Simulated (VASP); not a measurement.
# In2Au (Fm-3m) in VASP: relaxation of cell and atoms with r2SCAN

Aim: the relaxation of cell and atoms of In2Au with r2SCAN.

Program: VASP 6.6.1. These are calculated values, not measurements. Logs are shortened: lines on timing, memory, paths and dates and some standing lists are left out, and cuts for length are marked.

## (1) The cell of the first run

It takes space group Fm-3m (No. 225, cubic). Conventional cell: a = 6.543 Å, b = 6.543 Å, c = 6.543 Å, α = 90.00°, β = 90.00°, γ = 90.00°. Au (site symmetry m-3m) has 8 In at 2.83 Å within 3.7 Å. In (site symmetry -43m) has 4 Au at 2.83 Å and 6 In at 3.27 Å within 3.7 Å.

## (2) Relaxation of cell and atoms, r2SCAN

POSCAR

```
In2Au
1.0
    0.0000000000      3.2715010000      3.2715010000
    3.2715010000      0.0000000000      3.2715010000
    3.2715010000      3.2715010000      0.0000000000
Au In
1 2
Direct
    0.0000000000      0.0000000000      0.0000000000
    0.2500000000      0.2500000000      0.2500000000
    0.7500000000      0.7500000000      0.7500000000
```

INCAR.step1

```
PREC = Accurate ; ENCUT = 550
ISMEAR = 1 ; SIGMA = 0.0379
LREAL = False ; LASPH = True
NELM = 120 ; GGA = PE
ALGO = Normal ; EDIFF = 1E-5
LWAVE = True ; LCHARG = False
GGA_COMPAT = False ; IBRION = 2
ISIF = 3 ; EDIFFG = -0.005
NELMIN = 4 ; NSW = 100
```

INCAR.step2

```
PREC = Accurate ; ENCUT = 550
EDIFF = 1E-7 ; ISMEAR = 1
SIGMA = 0.0379 ; LREAL = False
LASPH = True ; NELM = 120
ALGO = Normal ; ISIF = 3
LWAVE = False ; LCHARG = False
METAGGA = R2SCAN ; LMIXTAU = True
IBRION = 2 ; NSW = 60
EDIFFG = -0.01 ; ISTART = 1
GGA_COMPAT = False ; NELMIN = 4
```

KPOINTS

```
Automatic mesh
0
Gamma
  5 5 5
```

Potentials or basis: VASP PAW PBE potentials, release 64 (Au, In_d).

On the command line:

```bash
$ cat potpaw_PBE.64/Au/POTCAR potpaw_PBE.64/In_d/POTCAR > POTCAR
$ cp INCAR.step1 INCAR
$ mpirun -np 1 vasp_std > vasp.out
$ cp INCAR.step2 INCAR
$ mpirun -np 1 vasp_std > vasp.out
```

OUTCAR:

```text
PREC = Accurate
   ENCUT = 550
   EDIFF = 1E-7
   ISMEAR = 1
   LREAL = False
   LASPH = True
   NELM = 120
   ISIF = 3
   METAGGA = R2SCAN
   IBRION = 2
   NSW = 60
   EDIFFG = -0.01
   ISTART = 1
   NELMIN = 4

 ion  position               nearest neighbor table
   1  0.000  0.000  0.000-   3 2.83   3 2.83   3 2.83   2 2.83   2 2.83   2 2.83   3 2.83   2 2.83

   2  0.250  0.250  0.250-   1 2.83   1 2.83   1 2.83   1 2.83   3 3.27   3 3.27   3 3.27   3 3.27
                             3 3.27   3 3.27
   3  0.750  0.750  0.750-   1 2.83   1 2.83   1 2.83   1 2.83   2 3.27   2 3.27   2 3.27   2 3.27
                             2 3.27   2 3.27

  LATTYP: Found a face centered cubic cell.
 ALAT       =     6.5430020000

  Lattice vectors:

 A1 = (   0.0000000000,   3.2715010000,   3.2715010000)
 A2 = (   3.2715010000,   0.0000000000,   3.2715010000)
 A3 = (   3.2715010000,   3.2715010000,   0.0000000000)

Analysis of symmetry for initial positions (statically):
=====================================================================
 Subroutine PRICEL returns:
 Original cell was already a primitive cell.

 Routine SETGRP: Setting up the symmetry group for a
 face centered cubic supercell.

 Subroutine GETGRP returns: Found 48 space group operations
 (whereof 48 operations were pure point group operations)
 out of a pool of 48 trial point group operations.

The static configuration has the point symmetry O_h .

Analysis of symmetry for dynamics (positions and initial velocities):
=====================================================================
 Subroutine PRICEL returns:
 Original cell was already a primitive cell.

 Routine SETGRP: Setting up the symmetry group for a
 face centered cubic supercell.

 Subroutine GETGRP returns: Found 48 space group operations
 (whereof 48 operations were pure point group operations)
 out of a pool of 48 trial point group operations.

The dynamic configuration has the point symmetry O_h .

 Subroutine INISYM returns: Found 48 space group operations
 (whereof 48 operations are pure point group operations),
 and found     1 'primitive' translations

----------------------------------------------------------------------------------------

                                     Primitive cell

  volume of cell :      70.0279

  direct lattice vectors                    reciprocal lattice vectors
     0.000000000  3.271501000  3.271501000    -0.152835044  0.152835044  0.152835044
     3.271501000  0.000000000  3.271501000     0.152835044 -0.152835044  0.152835044
     3.271501000  3.271501000  0.000000000     0.152835044  0.152835044 -0.152835044

  length of vectors
     4.626601084  4.626601084  4.626601084     0.264718062  0.264718062  0.264718062

  position of ions in fractional coordinates (direct lattice)
     0.000000000  0.000000000  0.000000000
     0.250000000  0.250000000  0.250000000
     0.750000000  0.750000000  0.750000000

  ion indices of the primitive-cell ions
   primitive index   ion index
                 1           1
                 2           2
                 3           3

----------------------------------------------------------------------------------------

 KPOINTS: Automatic mesh

Automatic generation of k-mesh.
 Grid dimensions read from file:
 generate k-points for:    5    5    5

 Generating k-lattice:

  Cartesian coordinates                     Fractional coordinates (reciprocal lattice)
    -0.030567009  0.030567009  0.030567009     0.200000000  0.000000000  0.000000000
     0.030567009 -0.030567009  0.030567009     0.000000000  0.200000000  0.000000000
     0.030567009  0.030567009 -0.030567009     0.000000000  0.000000000  0.200000000

  Length of vectors
     0.052943612  0.052943612  0.052943612

  Shift w.r.t. Gamma in fractional coordinates (k-lattice)
     0.000000000  0.000000000  0.000000000

 Subroutine IBZKPT returns following result:
 ===========================================

 Found     10 irreducible k-points:

 Following reciprocal coordinates:
            Coordinates               Weight
  0.000000  0.000000  0.000000      1.000000
  0.200000  0.000000  0.000000      8.000000
  0.400000  0.000000  0.000000      8.000000
  0.200000  0.200000  0.000000      6.000000
  0.400000  0.200000  0.000000     24.000000
 -0.400000  0.200000  0.000000     24.000000
 -0.200000  0.200000  0.000000     12.000000
  0.400000  0.400000  0.000000      6.000000
 -0.400000  0.400000  0.000000     12.000000
 -0.400000  0.400000  0.200000     24.000000
   k-points           NKPTS =     10   k-points in BZ     NKDIM =     10   number of bands    NBANDS=     22
   number of dos      NEDOS =    301   number of ions     NIONS =      3
   total plane-waves  NPLWV =  46656
   dimension x,y,z NGX =    36 NGY =   36 NGZ =   36
   dimension x,y,z NGXF=    72 NGYF=   72 NGZF=   72
   ions per type =               1   2
   NGX,Y,Z   is equivalent  to a cutoff of  12.94, 12.94, 12.94 a.u.
   NGXF,Y,Z  is equivalent  to a cutoff of  25.87, 25.87, 25.87 a.u.
 SYSTEM =  unknown system
   PREC   = accura    normal or accurate (medium, high low for compatibility)
   ISTART =      1    job   : 0-new  1-cont  2-samecut
   ICHARG =      0    charge: 1-file 2-atom 10-const
   ISPIN  =      1    spin polarized calculation?
   LNONCOLLINEAR =      F non collinear calculations
   LSORBIT =      F    spin-orbit coupling
   LASPH  =      T    aspherical Exc in radial PAW
   ENCUT  =  550.0 eV  40.42 Ry    6.36 a.u.   8.85  8.85  8.85*2*pi/ulx,y,z
   NELM   =    120;   NELMIN=  4; NELMDL=  0     # of ELM steps
   EDIFF  = 0.1E-06   stopping-criterion for ELM
   LREAL  =      F    real-space projection
   EDIFFG = -.1E-01   stopping-criterion for IOM
   NSW    =     60    number of steps for IOM
   IBRION =      2    ionic relax: 0-MD 1-quasi-New 2-CG
   NFREE  =      1    steps in history (QN), initial steepest desc. (CG)
   ISIF   =      3    stress and relaxation
   ISYM   =      2    0-nonsym 1-usesym 2-fastsym
   POTIM  = 0.5000    time-step for ionic-motion
   TEBEG  =    0.0;   TEEND  =   0.0 temperature during run
   PSTRESS=    0.0 pullay stress
   NELECT =      37.0000    total number of electrons
   NUPDOWN=      -1.0000    fix difference up-down
   EMIN   =  10.00;   EMAX   =-10.00  energy-range for DOS
   EFERMI =   0.00;   METHOD = LEGACY
   ISMEAR =     1;   SIGMA  =   0.04  broadening in eV -4-tet -1-fermi 0-gaus
   EFERMI_NEDOS =   21; number of points for ismear=-14 and -15
   IALGO  =     38    algorithm
   IMIX   =      4    mixing-type and parameters
     AMIX     =   0.40;   BMIX     =  1.00
     AMIX_MAG =   1.60;   BMIX_MAG =  1.00
  volume/ion in A,a.u.               =      23.34       157.52
  Fermi-wavevector in a.u.,A,eV,Ry     =   1.323483  2.501020 23.832062  1.751607
  Thomas-Fermi vector in A             =   2.453088
   LORBIT       =      0    0 simple, 1 ext, 2 COOP (PROOUT), +10 PAW based schemes
   METAGGA = R2SCAN    functional components
   LHFCALC =     F    Hartree Fock is set to
   AEXX    =    0.0000 exact exchange contribution
   IVDW    =     0    specifies the selected vdW correction
   LEPSILON=     F    determine dielectric tensor
   LRPA    =     F    only Hartree local field effects (RPA)
 conjugate gradient relaxation of ions
 non-spin polarized calculation
 Methfessel and Paxton  Order N= 1 SIGMA  =   0.04
  energy-cutoff  :      550.00
  volume of cell :       70.03
 maximum number of plane-waves:      2085
   NGX = 17   NGY = 17   NGZ = 17

--------------------------------------- Ionic step        1  -------------------------------------------

 number of electron      36.9999995 magnetization

 Free energy of the ion-electron system (eV)
  ---------------------------------------------------
  ext. energy  EPLUGINS =         0.00000000
  ---------------------------------------------------
  free energy    TOTEN  =       -96.66016264 eV

  energy without entropy =      -96.65929558  energy(sigma->0) =      -96.65987362

------------------------ aborting loop because EDIFF is reached ----------------------------------------

  FORCE on cell =-STRESS in cart. coord.  units (eV):
  Direction    XX          YY          ZZ          XY          YZ          ZX
  --------------------------------------------------------------------------------------
  -------------------------------------------------------------------------------------
  Total        0.2104254      0.2104254      0.2104254     -0.0000000     -0.0000000      0.0000000
  in kB        4.8143502      4.8143502      4.8143502     -0.0000000     -0.0000000      0.0000000
  external PRESSURE =       4.8143502 kB  Pullay stress =       0.0000000 kB

 VOLUME and BASIS-vectors are now :
 -----------------------------------------------------------------------------
  energy-cutoff  :      550.00
  volume of cell :       70.03
      direct lattice vectors                 reciprocal lattice vectors
     0.000000000  3.271501000  3.271501000    -0.152835044  0.152835044  0.152835044
     3.271501000  0.000000000  3.271501000     0.152835044 -0.152835044  0.152835044
     3.271501000  3.271501000  0.000000000     0.152835044  0.152835044 -0.152835044
[... 38 lines left out ...]
 POSITION                                       TOTAL-FORCE (eV/Angst)
 -----------------------------------------------------------------------------------
      6.56514      6.56514      6.56514         0.000000      0.000000     -0.000000
      1.64129      1.64129      1.64129        -0.000000     -0.000000      0.000000
      4.92386      4.92386      4.92386         0.000000      0.000000     -0.000000
 -----------------------------------------------------------------------------------
    total drift:                                0.000000      0.000000      0.000000

  FREE ENERGIE OF THE ION-ELECTRON SYSTEM (eV)
  ---------------------------------------------------
  free  energy   TOTEN  =       -96.6603084756 eV

  energy  without entropy=      -96.6592302371  energy(sigma->0) =      -96.65994906

--------------------------------------- Ionic step        3  -------------------------------------------

 number of electron      36.9999998 magnetization

 Free energy of the ion-electron system (eV)
  ---------------------------------------------------
  ext. energy  EPLUGINS =         0.00000000
  ---------------------------------------------------
  free energy    TOTEN  =       -96.66069407 eV

  energy without entropy =      -96.66005094  energy(sigma->0) =      -96.66047969

 E-fermi :   7.7709     XC(G=0): -11.4840

 val. band max:        7.7524846494   @ k =  -0.4000   0.2000   0.0000
 cond. band min:       7.8235838277   @ k =   0.2000   0.2000   0.0000
 fundamental gap:      0.0710991783
 Fermi energy:         7.7708964060

 k-point     1 :       0.0000    0.0000    0.0000
  band No.  band energies     occupation
      1      -7.7187      2.00000
      2      -7.7187      2.00000
      3      -7.5677      2.00000
      4      -7.5677      2.00000
      5      -7.5677      2.00000
      6      -7.2949      2.00000
[... 14 lines left out ...]
     21      11.5650      0.00000
     22      11.5650      0.00000
[... 245 lines left out ...]
 POSITION                                       TOTAL-FORCE (eV/Angst)
 -----------------------------------------------------------------------------------
      0.00000      0.00000      0.00000        -0.000000     -0.000000     -0.000000
      1.63852      1.63852      1.63852        -0.000000     -0.000000      0.000000
      4.91556      4.91556      4.91556         0.000000      0.000000     -0.000000
 -----------------------------------------------------------------------------------
    total drift:                                0.000000      0.000000      0.000000

  FREE ENERGIE OF THE ION-ELECTRON SYSTEM (eV)
  ---------------------------------------------------
  free  energy   TOTEN  =       -96.6606940689 eV

  energy  without entropy=      -96.6600509449  energy(sigma->0) =      -96.66047969

 reached required accuracy - stopping structural energy minimisation
```

Wall time 5.1 min (1 thread of Intel Xeon 8481C, shared host); peak memory 0.24 GiB.

What came out:

```
Free energy                           : -96.6607 eV
Relaxed volume                        : 23.46 Å³/atom
Relaxed cell                          : a = 4.634 Å, b = 4.634 Å, c = 4.634 Å, α = 60.00°, β = 60.00°, γ = 60.00°
Space group after relaxing (to 0.1 Å) : Fm-3m (No. 225)
Energy gained by relaxing             : 0.2 meV/atom
Ionic steps                           : 3
Pressure after relaxing               : 0.0 GPa
Band gap on the k mesh                : zero (an odd number of electrons rules out a gap without spin polarisation)
```

The path:
| step | energy change (eV) | largest force (eV/Å) | pressure (GPa) | volume (Å³) |
| --- | --- | --- | --- | --- |
| 1 | 0.0000 | 0.0000 | 0.48 | 70.03 |
| 2 | -0.0001 | 0.0000 | -0.28 | 70.74 |
| 3 | -0.0005 | 0.0000 | 0.01 | 70.38 |

Final structure:
```cif
data_structure
_symmetry_space_group_name_H-M 'P 1'
_symmetry_Int_Tables_number 1
_cell_length_a 4.6344
_cell_length_b 4.6344
_cell_length_c 4.6344
_cell_angle_alpha 60.000
_cell_angle_beta 60.000
_cell_angle_gamma 60.000
_cell_volume 70.38
loop_
_atom_site_label
_atom_site_type_symbol
_atom_site_fract_x
_atom_site_fract_y
_atom_site_fract_z
_atom_site_occupancy
Au1 Au 0.00000 0.00000 0.00000 1
In1 In 0.25000 0.25000 0.25000 1
In2 In 0.75000 0.75000 0.75000 1
```

Caveat: the PAW data sets were made with another functional, which shifts forces and pressure a little; spin-orbit coupling is left out, which moves the levels of the heavy elements. Zero-point motion and thermal expansion aren't in these numbers.

The gap in the log of VASP goes by the Fermi energy; the results here count the filled bands.